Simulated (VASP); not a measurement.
# YHg2 (P1) in VASP: a series of runs

Runs on YHg2. Level: PBEsol. Tasks: single point.

All numbers are computed with VASP 6.6.1; they aren't measurements. Logs are shortened: lines on timing, memory, paths and dates and some standing lists are left out, and cuts for length are marked.

## 1. The cell of the first run

The typed cell holds 3 atoms: a = 4.779 Å, b = 4.779 Å, c = 3.542 Å, α = 90.00°, β = 90.00°, γ = 120.00°.

## 2. Single point, PBEsol

INCAR

```
SYSTEM = YHg2
ALGO = Normal
EDIFF = 1E-6
ENCUT = 520
GGA = PS
ISIF = 2
ISMEAR = 1
LASPH = .TRUE.
LCHARG = .TRUE.
LELF = .TRUE.
LREAL = .FALSE.
LVHAR = .TRUE.
LWAVE = .FALSE.
NBANDS = 24
NELM = 80
PREC = Accurate
SIGMA = 0.01
```

KPOINTS

```
k-points
0
G
  5 5 6
  0 0 0
```

POSCAR

```
YHg2
1.0
    4.7789384506      0.0000000000      0.0000000000
   -2.3894692253      4.1386849045      0.0000000000
    0.0000000000      0.0000000000      3.5418835383
Y Hg
1 2
Direct
    0.0003400000      0.9960400000      0.0090100000
    0.3336800000      0.6703700000      0.5007100000
    0.6629900000      0.3332600000      0.5036800000
```

Potentials or basis: VASP PAW PBE potentials, release 64 (Y_sv, Hg).

Command:

```bash
$ cat potpaw_PBE.64/Y_sv/POTCAR potpaw_PBE.64/Hg/POTCAR > POTCAR
$ mpirun -np 1 vasp_std > vasp.out
```

OUTCAR:

```text
SYSTEM = YHg2
   EDIFF = 1E-6
   ENCUT = 520
   GGA = PS
   ISIF = 2
   ISMEAR = 1
   LASPH = .TRUE.
   LREAL = .FALSE.
   NELM = 80
   PREC = Accurate

 ion  position               nearest neighbor table
   1  0.000  0.996  0.009-   2 3.24   3 3.25   3 3.25   2 3.26   2 3.27   3 3.27   3 3.28   2 3.29
                             2 3.29   3 3.30   3 3.32   2 3.32
   2  0.334  0.670  0.501-   3 2.74   3 2.76   3 2.78   1 3.24   1 3.26   1 3.27   1 3.29   1 3.29
                             1 3.32
   3  0.663  0.333  0.504-   2 2.74   2 2.76   2 2.78   1 3.25   1 3.25   1 3.27   1 3.28   1 3.30
                             1 3.32

  LATTYP: Found a hexagonal cell.
 ALAT       =     4.7789384506
 C/A-ratio  =     0.7411444142

  Lattice vectors:

 A1 = (   4.7789384506,   0.0000000000,   0.0000000000)
 A2 = (  -2.3894692253,   4.1386849045,   0.0000000000)
 A3 = (   0.0000000000,   0.0000000000,   3.5418835383)

Analysis of symmetry for initial positions (statically):
=====================================================================
 Subroutine PRICEL returns:
 Original cell was already a primitive cell.

 Routine SETGRP: Setting up the symmetry group for a
 hexagonal supercell.

 Subroutine GETGRP returns: Found  1 space group operations
 (whereof  1 operations were pure point group operations)
 out of a pool of 24 trial point group operations.

The static configuration has the point symmetry C_1 .

Analysis of symmetry for dynamics (positions and initial velocities):
=====================================================================
 Subroutine PRICEL returns:
 Original cell was already a primitive cell.

 Routine SETGRP: Setting up the symmetry group for a
 hexagonal supercell.

 Subroutine GETGRP returns: Found  1 space group operations
 (whereof  1 operations were pure point group operations)
 out of a pool of 24 trial point group operations.

The dynamic configuration has the point symmetry C_1 .

 Subroutine INISYM returns: Found  1 space group operations
 (whereof  1 operations are pure point group operations),
 and found     1 'primitive' translations

----------------------------------------------------------------------------------------

                                     Primitive cell

  volume of cell :      70.0532

  direct lattice vectors                    reciprocal lattice vectors
     4.778938451  0.000000000  0.000000000     0.209251492  0.120811323  0.000000000
    -2.389469225  4.138684904  0.000000000     0.000000000  0.241622647  0.000000000
     0.000000000  0.000000000  3.541883538     0.000000000  0.000000000  0.282335653

  length of vectors
     4.778938451  4.778940878  3.541883538     0.241622769  0.241622647  0.282335653

  position of ions in fractional coordinates (direct lattice)
     0.000340000  0.996040000  0.009010000
     0.333680000  0.670370000  0.500710000
     0.662990000  0.333260000  0.503680000

  ion indices of the primitive-cell ions
   primitive index   ion index
                 1           1
                 2           2
                 3           3

----------------------------------------------------------------------------------------

 KPOINTS: k-points

Automatic generation of k-mesh.
 Grid dimensions read from file:
 generate k-points for:    5    5    6

 Generating k-lattice:

  Cartesian coordinates                     Fractional coordinates (reciprocal lattice)
     0.041850298  0.024162265  0.000000000     0.200000000  0.000000000  0.000000000
     0.000000000  0.048324529  0.000000000     0.000000000  0.200000000  0.000000000
     0.000000000  0.000000000  0.047055942     0.000000000  0.000000000  0.166666667

  Length of vectors
     0.048324554  0.048324529  0.047055942

  Shift w.r.t. Gamma in fractional coordinates (k-lattice)
     0.000000000  0.000000000  0.000000000

 Subroutine IBZKPT returns following result:
 ===========================================

 Found     76 irreducible k-points:

 Following reciprocal coordinates:
            Coordinates               Weight
  0.000000  0.000000  0.000000      1.000000
  0.200000  0.000000  0.000000      2.000000
  0.000000  0.200000  0.000000      2.000000
 -0.200000  0.200000  0.000000      2.000000
  0.400000  0.000000  0.000000      2.000000
  0.000000  0.400000  0.000000      2.000000
[... 16 lines left out ...]
 -0.400000  0.400000  0.166667      2.000000
 -0.400000 -0.000000  0.166667      2.000000
 [... further k-points ...]
   k-points           NKPTS =     76   k-points in BZ     NKDIM =     76   number of bands    NBANDS=     24
   number of dos      NEDOS =    301   number of ions     NIONS =      3
   total plane-waves  NPLWV =  36288
   dimension x,y,z NGX =    36 NGY =   36 NGZ =   28
   dimension x,y,z NGXF=    72 NGYF=   72 NGZF=   56
   ions per type =               1   2
   NGX,Y,Z   is equivalent  to a cutoff of  12.52, 12.52, 13.14 a.u.
   NGXF,Y,Z  is equivalent  to a cutoff of  25.05, 25.05, 26.28 a.u.
 SYSTEM =  YHg2
   PREC   = accura    normal or accurate (medium, high low for compatibility)
   ISTART =      0    job   : 0-new  1-cont  2-samecut
   ICHARG =      2    charge: 1-file 2-atom 10-const
   ISPIN  =      1    spin polarized calculation?
   LNONCOLLINEAR =      F non collinear calculations
   LSORBIT =      F    spin-orbit coupling
   LASPH  =      T    aspherical Exc in radial PAW
   ENCUT  =  520.0 eV  38.22 Ry    6.18 a.u.   8.89  8.89  6.59*2*pi/ulx,y,z
   NELM   =     80;   NELMIN=  2; NELMDL= -5     # of ELM steps
   EDIFF  = 0.1E-05   stopping-criterion for ELM
   LREAL  =      F    real-space projection
   EDIFFG = 0.1E-04   stopping-criterion for IOM
   NSW    =      0    number of steps for IOM
   IBRION =     -1    ionic relax: 0-MD 1-quasi-New 2-CG
   NFREE  =      0    steps in history (QN), initial steepest desc. (CG)
   ISIF   =      2    stress and relaxation
   ISYM   =      2    0-nonsym 1-usesym 2-fastsym
   POTIM  = 0.5000    time-step for ionic-motion
   TEBEG  =    0.0;   TEEND  =   0.0 temperature during run
   PSTRESS=    0.0 pullay stress
   NELECT =      35.0000    total number of electrons
   NUPDOWN=      -1.0000    fix difference up-down
   EMIN   =  10.00;   EMAX   =-10.00  energy-range for DOS
   EFERMI =   0.00;   METHOD = LEGACY
   ISMEAR =     1;   SIGMA  =   0.01  broadening in eV -4-tet -1-fermi 0-gaus
   EFERMI_NEDOS =   21; number of points for ismear=-14 and -15
   IALGO  =     38    algorithm
   IMIX   =      4    mixing-type and parameters
     AMIX     =   0.40;   BMIX     =  1.00
     AMIX_MAG =   1.60;   BMIX_MAG =  1.00
  volume/ion in A,a.u.               =      23.35       157.58
  Fermi-wavevector in a.u.,A,eV,Ry     =   1.299037  2.454824 22.959789  1.687497
  Thomas-Fermi vector in A             =   2.430327
   LORBIT       =      0    0 simple, 1 ext, 2 COOP (PROOUT), +10 PAW based schemes
   GGA     = PS    functional components
   LHFCALC =     F    Hartree Fock is set to
   AEXX    =    0.0000 exact exchange contribution
   IVDW    =     0    specifies the selected vdW correction
   LEPSILON=     F    determine dielectric tensor
   LRPA    =     F    only Hartree local field effects (RPA)
 non-spin polarized calculation
 Methfessel and Paxton  Order N= 1 SIGMA  =   0.01
  energy-cutoff  :      520.00
  volume of cell :       70.05
 maximum number of plane-waves:      1901
   NGX = 17   NGY = 17   NGZ = 13

 number of electron      35.0000003 magnetization

 Free energy of the ion-electron system (eV)
  ---------------------------------------------------
  ext. energy  EPLUGINS =         0.00000000
  ---------------------------------------------------
  free energy    TOTEN  =        -9.50919618 eV

  energy without entropy =       -9.50920897  energy(sigma->0) =       -9.50920044

 E-fermi :   3.8811     XC(G=0): -11.0679

 val. band max:        3.8770011695   @ k =   0.0000  -0.2000   0.3333
 cond. band min:       3.8829071909   @ k =   0.0000   0.0000   0.0000
 fundamental gap:      0.0059060214
 Fermi energy:         3.8811095265

 k-point     1 :       0.0000    0.0000    0.0000
  band No.  band energies     occupation
      1     -39.2420      2.00000
      2     -19.2544      2.00000
      3     -19.2518      2.00000
      4     -19.0627      2.00000
      5      -5.3476      2.00000
      6      -4.1689      2.00000
[... 16 lines left out ...]
     23       8.6501      0.00000
     24       8.7306      0.00000

 k-point     2 :       0.2000    0.0000    0.0000
  band No.  band energies     occupation
      1     -39.2416      2.00000
      2     -19.2652      2.00000
      3     -19.2534      2.00000
      4     -19.0629      2.00000
      5      -4.9942      2.00000
      6      -4.2364      2.00000
[... 16 lines left out ...]
     23       7.4837      0.00000
     24       9.9397      0.00000

 k-point     3 :       0.0000    0.2000    0.0000
  band No.  band energies     occupation
      1     -39.2416      2.00000
      2     -19.2629      2.00000
      3     -19.2557      2.00000
      4     -19.0629      2.00000
      5      -4.9906      2.00000
      6      -4.2547      2.00000
[... 16 lines left out ...]
     23       7.4416      0.00000
     24       9.9281      0.00000

 k-point     4 :      -0.2000    0.2000    0.0000
  band No.  band energies     occupation
      1     -39.2416      2.00000
      2     -19.2644      2.00000
      3     -19.2542      2.00000
      4     -19.0629      2.00000
      5      -4.9922      2.00000
      6      -4.2481      2.00000
[... 16 lines left out ...]
     23       7.4611      0.00000
     24       9.9332      0.00000

 k-point     5 :       0.4000    0.0000    0.0000
  band No.  band energies     occupation
      1     -39.2410      2.00000
      2     -19.2826      2.00000
      3     -19.2558      2.00000
      4     -19.0633      2.00000
      5      -4.6769      2.00000
      6      -4.4048      2.00000
[... 16 lines left out ...]
     23       8.8335      0.00000
     24      11.9991      0.00000

 k-point     6 :       0.0000    0.4000    0.0000
  band No.  band energies     occupation
      1     -39.2410      2.00000
      2     -19.2801      2.00000
      3     -19.2580      2.00000
      4     -19.0633      2.00000
      5      -4.7288      2.00000
      6      -4.4289      2.00000
[... 16 lines left out ...]
     23       8.8295      0.00000
     24      11.9580      0.00000
[... 379 lines left out ...]
 k-point    21 :       0.4000    0.0000    0.1667
  band No.  band energies     occupation
      1     -39.2347      2.00000
      2     -19.2701      2.00000
      3     -19.2466      2.00000
      4     -19.1516      2.00000
      5      -4.6586      2.00000
      6      -4.4043      2.00000
[... 16 lines left out ...]
     23       8.1152      0.00000
     24       9.9791      0.00000

 k-point    22 :       0.0000    0.4000    0.1667
  band No.  band energies     occupation
      1     -39.2347      2.00000
      2     -19.2677      2.00000
      3     -19.2489      2.00000
      4     -19.1516      2.00000
      5      -4.7096      2.00000
      6      -4.4311      2.00000
[... 16 lines left out ...]
     23       8.0992      0.00000
     24       9.9775      0.00000

 k-point    23 :      -0.4000    0.4000    0.1667
  band No.  band energies     occupation
      1     -39.2347      2.00000
      2     -19.2692      2.00000
      3     -19.2474      2.00000
      4     -19.1516      2.00000
      5      -4.6865      2.00000
      6      -4.4278      2.00000
[... 16 lines left out ...]
     23       8.1067      0.00000
     24       9.9772      0.00000

 k-point    24 :      -0.4000   -0.0000    0.1667
  band No.  band energies     occupation
      1     -39.2347      2.00000
      2     -19.2701      2.00000
      3     -19.2466      2.00000
      4     -19.1516      2.00000
      5      -4.6591      2.00000
      6      -4.4052      2.00000
[... 16 lines left out ...]
     23       8.1129      0.00000
     24       9.9805      0.00000

 [... further k-points ...]
[... 5 lines left out ...]
  --------------------------------------------------------------------------------------
  -------------------------------------------------------------------------------------
  Total        0.6807136      0.9199170     -0.9738068     -0.0732466     -0.0028806      0.0070509
  in kB       15.5685053     21.0392936    -22.2717993     -1.6752132     -0.0658825      0.1612603
  external PRESSURE =       4.7786665 kB  Pullay stress =       0.0000000 kB

 VOLUME and BASIS-vectors are now :
 -----------------------------------------------------------------------------
  energy-cutoff  :      520.00
  volume of cell :       70.05
      direct lattice vectors                 reciprocal lattice vectors
     4.778938451  0.000000000  0.000000000     0.209251492  0.120811323  0.000000000
    -2.389469225  4.138684904  0.000000000     0.000000000  0.241622647  0.000000000
     0.000000000  0.000000000  3.541883538     0.000000000  0.000000000  0.282335653

 POSITION                                       TOTAL-FORCE (eV/Angst)
 -----------------------------------------------------------------------------------
     -2.37838      4.12230      0.03191        -0.072801      0.072359     -0.062109
     -0.00719      2.77445      1.77346        -0.039816     -0.161694      0.031739
      2.37207      1.37926      1.78398         0.112617      0.089335      0.030370
 -----------------------------------------------------------------------------------
    total drift:                                0.000137     -0.000049     -0.000124

  FREE ENERGIE OF THE ION-ELECTRON SYSTEM (eV)
  ---------------------------------------------------
  free  energy   TOTEN  =        -9.5091961781 eV

  energy  without entropy=       -9.5092089682  energy(sigma->0) =       -9.50920044
```

Wall time 1.8 min (1 thread of AMD EPYC 7R13 (Zen 3), shared host); peak memory 0.24 GiB.

Results:

```yaml
Free_energy: -9.5092 eV
Pressure: 0.5 GPa
Largest_force: 0.170 eV/Å
```

Forces on the atoms (eV/Å):
```
Y   -0.073  0.072 -0.062
Hg  -0.040 -0.162  0.032
Hg   0.113  0.089  0.030
```

Caveat: the PAW data sets were made with another functional, which shifts forces and pressure a little; spin-orbit coupling is left out, which moves the levels of the heavy elements.

## 3. Single point, PBEsol

This run uses another cell than the first one, of 23.12 Å³/atom, 0.990 times its volume.

INCAR

```
PREC = Accurate
ENCUT = 500
EDIFF = 1E-6
ISMEAR = 1
SIGMA = 0.01
LREAL = False
LASPH = True
NELM = 120
ALGO = Normal
ISIF = 2
LWAVE = False
LCHARG = True
GGA = PS
LELF = True
LVHAR = True
NBANDS = 32
GGA_COMPAT = False
```

KPOINTS

```
regular mesh
0
Gamma
  5 5 6
```

POSCAR

```
YHg2
1.0
    4.7630350436      0.0000000000      0.0000000000
   -2.3815175218      4.1249121408      0.0000000000
    0.0000000000      0.0000000000      3.5300968171
Y Hg
1 2
Direct
    0.0003400000      0.9960400000      0.0090100000
    0.3336800000      0.6703700000      0.5007100000
    0.6629900000      0.3332600000      0.5036800000
```

Potentials or basis: VASP PAW PBE potentials, release 64 (Y_sv, Hg_sv_GW).

Command:

```bash
$ cat potpaw_PBE.64/Y_sv/POTCAR potpaw_PBE.64/Hg_sv_GW/POTCAR > POTCAR
$ mpirun -np 1 vasp_std > vasp.out
```

Wall time 2.6 min (1 thread of Intel Xeon Platinum 8375C at 2.90GHz (Ice Lake), shared host); peak memory 0.32 GiB.

It converged, with:

```yaml
Free_energy: -9.5568 eV
Pressure: 0.1 GPa
Largest_force: 0.170 eV/Å
```

Forces in eV/Å, atoms in the order of the input:
```
Y   -0.077  0.076 -0.064
Hg  -0.038 -0.163  0.030
Hg   0.114  0.087  0.035
```

Stress tensor (GPa, compression positive):
```
 1.22 -0.17  0.02
-0.17  1.78  0.00
 0.02  0.00 -2.69
```

Levels at points of the mesh, in eV from the Fermi level:
```csv
k point,band 22,band 23,band 24,band 25,band 26,band 27,band 28,band 29
"(0.00, 0.00, 0.00)",-6.76,-6.73,-0.81,-0.77,-0.01,0.77,3.32,3.33
"(0.00, 0.00, 0.50)",-6.28,-5.27,-3.60,1.19,1.22,2.36,2.36,3.06
```

Caveat: the PAW data sets were made with another functional, which shifts forces and pressure a little; spin-orbit coupling is left out, which moves the levels of the heavy elements.

## 4. Single point, PBEsol

This run uses another cell than the first one, of 23.23 Å³/atom, 0.995 times its volume.

INCAR

```
SYSTEM = YHg2
  PREC = Accurate
  ENCUT = 500
  EDIFF = 1E-6
  ISMEAR = 1
  SIGMA = 0.01
  LREAL = .FALSE.
  LASPH = .TRUE.
  NELM = 120
  ALGO = Normal
  ISIF = 2
  LWAVE = .FALSE.
  LCHARG = .FALSE.
  GGA = PS
  NBANDS = 32
  GGA_COMPAT = .FALSE.
```

KPOINTS

```
regular mesh
0
G
  5 5 6
  0 0 0
```

POSCAR

```
YHg2
1.0
    4.7710000000      0.0000000000      0.0000000000
   -2.3855000000      4.1318100000      0.0000000000
    0.0000000000      0.0000000000      3.5360000000
Y Hg
1 2
Direct
    0.0003400000      0.9960400000      0.0090100000
    0.3336800000      0.6703700000      0.5007100000
    0.6629900000      0.3332600000      0.5036800000
```

Command:

```bash
$ cat potpaw_PBE.64/Y_sv/POTCAR potpaw_PBE.64/Hg_sv_GW/POTCAR > POTCAR
$ mpirun -np 1 vasp_std > vasp.out
```

Run time: 90 s. Hardware: 1 thread of Intel Xeon 6975P-C (Granite Rapids), shared host; peak memory 0.32 GiB.

It converged, with:

* Free energy: -9.5589 eV
* Pressure: -0.3 GPa
* Largest force: 0.167 eV/Å

Forces in eV/Å, atoms in the order of the input:
```
Y   -0.075  0.074 -0.063
Hg  -0.037 -0.160  0.029
Hg   0.112  0.086  0.034
```

Stress tensor (GPa, compression positive):
```
 0.73 -0.16  0.02
-0.16  1.27  0.00
 0.02  0.00 -2.97
```

Levels at points of the mesh, in eV from the Fermi level:
```tsv
k point	band 23	band 24	band 25	band 26	band 27	band 28
(0.00, 0.00, 0.00)	-6.72	-0.80	-0.77	-0.01	0.75	3.31
(0.00, 0.00, 0.50)	-5.27	-3.58	1.18	1.21	2.34	2.35
```

Caveat: the PAW data sets were made with another functional, which shifts forces and pressure a little; spin-orbit coupling is left out, which moves the levels of the heavy elements.

## 5. The runs side by side

```csv
potentials or basis,cell,cutoff (eV),second run,gap on the mesh (eV),pressure (GPa),largest force (eV/Å)
"VASP PAW PBE potentials, release 64 (Y_sv, Hg)","a = 4.779, b = 4.779, c = 3.542 Å, angles 90.0, 90.0, 120.0°, 3 atoms",520,-,none,0.5,0.17
"VASP PAW PBE potentials, release 64 (Y_sv, Hg_sv_GW)","a = 4.763, b = 4.763, c = 3.530 Å, angles 90.0, 90.0, 120.0°, 3 atoms",500,valence_matched,none,0.1,0.17
"VASP PAW PBE potentials, release 64 (Y_sv, Hg_sv_GW)","a = 4.771, b = 4.771, c = 3.536 Å, angles 90.0, 90.0, 120.0°, 3 atoms",500,valence_matched,none,-0.3,0.17
```

Alike in all rows: task single point; level PBEsol; no spin polarisation; k mesh 5 × 5 × 6; smearing methfessel-paxton 0.01 eV.

Caveats: the PAW data sets were made with another functional, which shifts forces and pressure a little; spin-orbit coupling is left out, which moves the levels of the heavy elements.

Total energies depend on the potentials used, so only differences within one code and one set of settings carry meaning.
